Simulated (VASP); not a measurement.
# Rb2Pd (P1) in VASP: a series of runs

The runs below take Rb2Pd through single point, with PBEsol.

All numbers are computed with VASP 6.6.1; they aren't measurements. Logs are shortened: lines on timing, memory, paths and dates and some standing lists are left out, and cuts for length are marked.

### Step 1. The cell of the first run

The typed cell holds 3 atoms: a = 5.821 Å, b = 5.821 Å, c = 5.821 Å, α = 60.00°, β = 60.00°, γ = 60.00°.

### Step 2. Single point, PBEsol

INCAR reads:

```
SYSTEM = Rb2Pd
PREC = Accurate ; ENCUT = 520
EDIFF = 1E-7 ; ISMEAR = -1
SIGMA = 0.15 ; LREAL = .False.
LASPH = .True. ; NELM = 100
ALGO = Normal ; ISIF = 2
LWAVE = .False. ; LCHARG = .False.
GGA = PS ; NBANDS = 21
```

KPOINTS reads:

```
Automatic mesh
0
Gamma
  4 4 4
  0 0 0
```

POSCAR reads:

```
Rb2Pd
1.0
    0.0000000000      4.1163364814      4.1163364814
    4.1163364814      0.0000000000      4.1163364814
    4.1163364814      4.1163364814      0.0000000000
Rb Pd
2 1
Direct
    0.2551400000      0.2854600000      0.2187300000
    0.7454600000      0.7858000000      0.7259100000
    0.0328300000      0.9988500000      0.9663900000
```

Potentials or basis: VASP PAW PBE potentials, release 64 (Rb_sv, Pd).

Started as:

```console
$ cat potpaw_PBE.64/Rb_sv/POTCAR potpaw_PBE.64/Pd/POTCAR > POTCAR
$ mpirun -np 1 vasp_std > vasp.out
```

OUTCAR:

```text
SYSTEM = Rb2Pd
   PREC = Accurate
   ENCUT = 520
   EDIFF = 1E-7
   ISMEAR = -1
   LREAL = .False.
   LASPH = .True.
   NELM = 100
   ISIF = 2
   GGA = PS

 ion  position               nearest neighbor table
   1  0.255  0.285  0.219-   3 3.39   3 3.56   3 3.62   3 3.70   2 4.08   2 4.09   2 4.11   2 4.13
                             2 4.15   2 4.15
   2  0.745  0.786  0.726-   3 3.39   3 3.53   3 3.62   3 3.74   1 4.08   1 4.09   1 4.11   1 4.13
                             1 4.15   1 4.15
   3  0.033  0.999  0.966-   2 3.39   1 3.39   2 3.53   1 3.56   2 3.62   1 3.62   1 3.70   2 3.74

  LATTYP: Found a face centered cubic cell.
 ALAT       =     8.2326729628

  Lattice vectors:

 A1 = (   0.0000000000,   4.1163364814,   4.1163364814)
 A2 = (   4.1163364814,   0.0000000000,   4.1163364814)
 A3 = (   4.1163364814,   4.1163364814,   0.0000000000)

Analysis of symmetry for initial positions (statically):
=====================================================================
 Subroutine PRICEL returns:
 Original cell was already a primitive cell.

 Routine SETGRP: Setting up the symmetry group for a
 face centered cubic supercell.

 Subroutine GETGRP returns: Found  1 space group operations
 (whereof  1 operations were pure point group operations)
 out of a pool of 48 trial point group operations.

The static configuration has the point symmetry C_1 .

Analysis of symmetry for dynamics (positions and initial velocities):
=====================================================================
 Subroutine PRICEL returns:
 Original cell was already a primitive cell.

 Routine SETGRP: Setting up the symmetry group for a
 face centered cubic supercell.

 Subroutine GETGRP returns: Found  1 space group operations
 (whereof  1 operations were pure point group operations)
 out of a pool of 48 trial point group operations.

The dynamic configuration has the point symmetry C_1 .

 Subroutine INISYM returns: Found  1 space group operations
 (whereof  1 operations are pure point group operations),
 and found     1 'primitive' translations

----------------------------------------------------------------------------------------

                                     Primitive cell

  volume of cell :     139.4963

  direct lattice vectors                    reciprocal lattice vectors
     0.000000000  4.116336481  4.116336481    -0.121467232  0.121467232  0.121467232
     4.116336481  0.000000000  4.116336481     0.121467232 -0.121467232  0.121467232
     4.116336481  4.116336481  0.000000000     0.121467232  0.121467232 -0.121467232

  length of vectors
     5.821378879  5.821378879  5.821378879     0.210387418  0.210387418  0.210387418

  position of ions in fractional coordinates (direct lattice)
     0.255140000  0.285460000  0.218730000
     0.745460000  0.785800000  0.725910000
     0.032830000  0.998850000  0.966390000

  ion indices of the primitive-cell ions
   primitive index   ion index
                 1           1
                 2           2
                 3           3

----------------------------------------------------------------------------------------

 KPOINTS: Automatic mesh

Automatic generation of k-mesh.
 Grid dimensions read from file:
 generate k-points for:    4    4    4

 Generating k-lattice:

  Cartesian coordinates                     Fractional coordinates (reciprocal lattice)
    -0.030366808  0.030366808  0.030366808     0.250000000  0.000000000  0.000000000
     0.030366808 -0.030366808  0.030366808     0.000000000  0.250000000  0.000000000
     0.030366808  0.030366808 -0.030366808     0.000000000  0.000000000  0.250000000

  Length of vectors
     0.052596854  0.052596854  0.052596854

  Shift w.r.t. Gamma in fractional coordinates (k-lattice)
     0.000000000  0.000000000  0.000000000

 Subroutine IBZKPT returns following result:
 ===========================================

 Found     36 irreducible k-points:

 Following reciprocal coordinates:
            Coordinates               Weight
  0.000000  0.000000  0.000000      1.000000
  0.250000  0.000000  0.000000      2.000000
  0.000000  0.250000  0.000000      2.000000
  0.000000  0.000000  0.250000      2.000000
  0.250000  0.250000  0.250000      2.000000
  0.500000  0.000000  0.000000      1.000000
[... 16 lines left out ...]
  0.250000  0.500000  0.500000      2.000000
  0.500000  0.000000  0.250000      2.000000
 [... further k-points ...]
   k-points           NKPTS =     36   k-points in BZ     NKDIM =     36   number of bands    NBANDS=     21
   number of dos      NEDOS =    301   number of ions     NIONS =      3
   total plane-waves  NPLWV = 110592
   dimension x,y,z NGX =    48 NGY =   48 NGZ =   48
   dimension x,y,z NGXF=    96 NGYF=   96 NGZF=   96
   ions per type =               2   1
   NGX,Y,Z   is equivalent  to a cutoff of  13.71, 13.71, 13.71 a.u.
   NGXF,Y,Z  is equivalent  to a cutoff of  27.42, 27.42, 27.42 a.u.
 SYSTEM =  Rb2Pd
   PREC   = accura    normal or accurate (medium, high low for compatibility)
   ISTART =      0    job   : 0-new  1-cont  2-samecut
   ICHARG =      2    charge: 1-file 2-atom 10-const
   ISPIN  =      1    spin polarized calculation?
   LNONCOLLINEAR =      F non collinear calculations
   LSORBIT =      F    spin-orbit coupling
   LASPH  =      T    aspherical Exc in radial PAW
   ENCUT  =  520.0 eV  38.22 Ry    6.18 a.u.  10.82 10.82 10.82*2*pi/ulx,y,z
   NELM   =    100;   NELMIN=  2; NELMDL= -5     # of ELM steps
   EDIFF  = 0.1E-06   stopping-criterion for ELM
   LREAL  =      F    real-space projection
   EDIFFG = 0.1E-05   stopping-criterion for IOM
   NSW    =      0    number of steps for IOM
   IBRION =     -1    ionic relax: 0-MD 1-quasi-New 2-CG
   NFREE  =      0    steps in history (QN), initial steepest desc. (CG)
   ISIF   =      2    stress and relaxation
   ISYM   =      2    0-nonsym 1-usesym 2-fastsym
   POTIM  = 0.5000    time-step for ionic-motion
   TEBEG  =    0.0;   TEEND  =   0.0 temperature during run
   PSTRESS=    0.0 pullay stress
   NELECT =      28.0000    total number of electrons
   NUPDOWN=      -1.0000    fix difference up-down
   EMIN   =  10.00;   EMAX   =-10.00  energy-range for DOS
   EFERMI =   0.00;   METHOD = LEGACY
   ISMEAR =    -1;   SIGMA  =   0.15  broadening in eV -4-tet -1-fermi 0-gaus
   EFERMI_NEDOS =   21; number of points for ismear=-14 and -15
   IALGO  =     38    algorithm
   IMIX   =      4    mixing-type and parameters
     AMIX     =   0.40;   BMIX     =  1.00
     AMIX_MAG =   1.60;   BMIX_MAG =  1.00
  volume/ion in A,a.u.               =      46.50       313.79
  Fermi-wavevector in a.u.,A,eV,Ry     =   0.958532  1.811363 12.500811  0.918784
  Thomas-Fermi vector in A             =   2.087648
   LORBIT       =      0    0 simple, 1 ext, 2 COOP (PROOUT), +10 PAW based schemes
   GGA     = PS    functional components
   LHFCALC =     F    Hartree Fock is set to
   AEXX    =    0.0000 exact exchange contribution
   IVDW    =     0    specifies the selected vdW correction
   LEPSILON=     F    determine dielectric tensor
   LRPA    =     F    only Hartree local field effects (RPA)
 non-spin polarized calculation
  energy-cutoff  :      520.00
  volume of cell :      139.50
 maximum number of plane-waves:      3812
 NGX is ok and might be reduce to    48
   NGX = 21   NGY = 21   NGZ = 21

 number of electron      28.0000000 magnetization

 Free energy of the ion-electron system (eV)
  ---------------------------------------------------
  ext. energy  EPLUGINS =         0.00000000
  ---------------------------------------------------
  free energy    TOTEN  =        -7.32168594 eV

  energy without entropy =       -7.28746995  energy(sigma->0) =       -7.30457794

 E-fermi :   0.9779     XC(G=0):  -7.1752

 val. band max:        0.4858459124   @ k =   0.5000   0.2500  -0.2500
 cond. band min:       1.3372384051   @ k =   0.5000   0.5000   0.5000
 fundamental gap:      0.8513924927
 Fermi energy:         0.9779160544

 k-point     1 :       0.0000    0.0000    0.0000
  band No.  band energies     occupation
      1     -26.8336      2.00000
      2     -26.7750      2.00000
      3     -11.0652      2.00000
      4     -11.0631      2.00000
      5     -11.0622      2.00000
      6     -10.8060      2.00000
[... 13 lines left out ...]
     20       5.0023      0.00000
     21       7.9608      0.00000

 k-point     2 :       0.2500    0.0000    0.0000
  band No.  band energies     occupation
      1     -26.8248      2.00000
      2     -26.7834      2.00000
      3     -11.0354      2.00000
      4     -11.0311      2.00000
      5     -11.0285      2.00000
      6     -10.8609      2.00000
[... 13 lines left out ...]
     20       6.0281      0.00000
     21       6.4016      0.00000

 k-point     3 :       0.0000    0.2500    0.0000
  band No.  band energies     occupation
      1     -26.8248      2.00000
      2     -26.7834      2.00000
      3     -11.0385      2.00000
      4     -11.0292      2.00000
      5     -11.0283      2.00000
      6     -10.8620      2.00000
[... 13 lines left out ...]
     20       6.0248      0.00000
     21       6.4039      0.00000
[... 457 lines left out ...]
 k-point    23 :       0.2500    0.5000    0.5000
  band No.  band energies     occupation
      1     -26.8106      2.00000
      2     -26.7969      2.00000
      3     -11.1069      2.00000
      4     -11.0676      2.00000
      5     -11.0606      2.00000
      6     -10.8273      2.00000
[... 13 lines left out ...]
     20       5.5697      0.00000
     21       5.9730      0.00000

 k-point    24 :       0.5000    0.0000    0.2500
  band No.  band energies     occupation
      1     -26.8108      2.00000
      2     -26.7967      2.00000
      3     -11.1078      2.00000
      4     -11.0670      2.00000
      5     -11.0592      2.00000
      6     -10.8306      2.00000
[... 13 lines left out ...]
     20       5.5880      0.00000
     21       5.9720      0.00000

 [... further k-points ...]

------------------------ aborting loop because EDIFF is reached ----------------------------------------

  FORCE on cell =-STRESS in cart. coord.  units (eV):
  Direction    XX          YY          ZZ          XY          YZ          ZX
  --------------------------------------------------------------------------------------
  -------------------------------------------------------------------------------------
  Total       -0.6847425     -0.6698938     -0.6575981     -0.0442875      0.0051186      0.0026238
  in kB       -7.8645755     -7.6940306     -7.5528096     -0.5086623      0.0587891      0.0301358
  external PRESSURE =      -7.7038053 kB  Pullay stress =       0.0000000 kB

 VOLUME and BASIS-vectors are now :
 -----------------------------------------------------------------------------
  energy-cutoff  :      520.00
  volume of cell :      139.50
      direct lattice vectors                 reciprocal lattice vectors
     0.000000000  4.116336481  4.116336481    -0.121467232  0.121467232  0.121467232
     4.116336481  0.000000000  4.116336481     0.121467232 -0.121467232  0.121467232
     4.116336481  4.116336481  0.000000000     0.121467232  0.121467232 -0.121467232

 POSITION                                       TOTAL-FORCE (eV/Angst)
 -----------------------------------------------------------------------------------
      2.07542      1.95061      2.22529        -0.042610      0.035187     -0.041814
      6.22271      6.05665      6.30318        -0.077665      0.044488      0.033494
      8.08959      4.11313      4.24674         0.120275     -0.079676      0.008321
 -----------------------------------------------------------------------------------
    total drift:                               -0.000092      0.000011     -0.000004

  FREE ENERGIE OF THE ION-ELECTRON SYSTEM (eV)
  ---------------------------------------------------
  free  energy   TOTEN  =        -7.3216859409 eV

  energy  without entropy=       -7.2874699483  energy(sigma->0) =       -7.30457794
```

It took 5.7 min on 1 thread of Intel Xeon 8259CL, shared host; peak memory 0.35 GiB.

What came out:

- Free energy: -7.3217 eV
- Pressure: -0.8 GPa
- Largest force: 0.145 eV/Å
- Band gap on the k mesh: 0.85 eV (least direct gap 0.89 eV)

Forces on the atoms (eV/Å):
```
Rb  -0.043  0.035 -0.042
Rb  -0.078  0.044  0.033
Pd   0.120 -0.080  0.008
```

Stress tensor (GPa, compression positive):
```
-0.79 -0.05  0.00
-0.05 -0.77  0.01
 0.00  0.01 -0.76
```

Levels at points of the mesh, in eV from the valence-band top:
```csv
k point,band 11,band 12,band 13,band 14,band 15,band 16,band 17,band 18
"(0.00, 0.00, 0.00)",-0.63,-0.53,-0.53,-0.52,2.50,2.51,2.52,4.19
"(0.50, 0.00, 0.00)",-0.60,-0.56,-0.55,-0.34,0.85,3.24,3.27,4.50
"(0.00, 0.50, 0.00)",-0.59,-0.56,-0.55,-0.34,0.86,3.21,3.28,4.50
"(0.00, 0.00, 0.50)",-0.59,-0.55,-0.55,-0.35,0.85,3.22,3.26,4.48
"(0.50, 0.50, 0.50)",-0.60,-0.56,-0.55,-0.35,0.85,3.22,3.28,4.47
"(0.50, 0.50, 0.00)",-0.57,-0.56,-0.53,0.00,0.89,2.45,3.48,3.50
"(0.00, 0.50, 0.50)",-0.56,-0.55,-0.53,-0.02,0.89,2.45,3.49,3.51
"(0.50, 0.00, 0.50)",-0.56,-0.56,-0.53,-0.01,0.89,2.45,3.48,3.51
```

Caveat: the PAW data sets were made with another functional, which shifts forces and pressure a little. A k mesh can miss the band edges.

(Continued in part 2 of 2.)
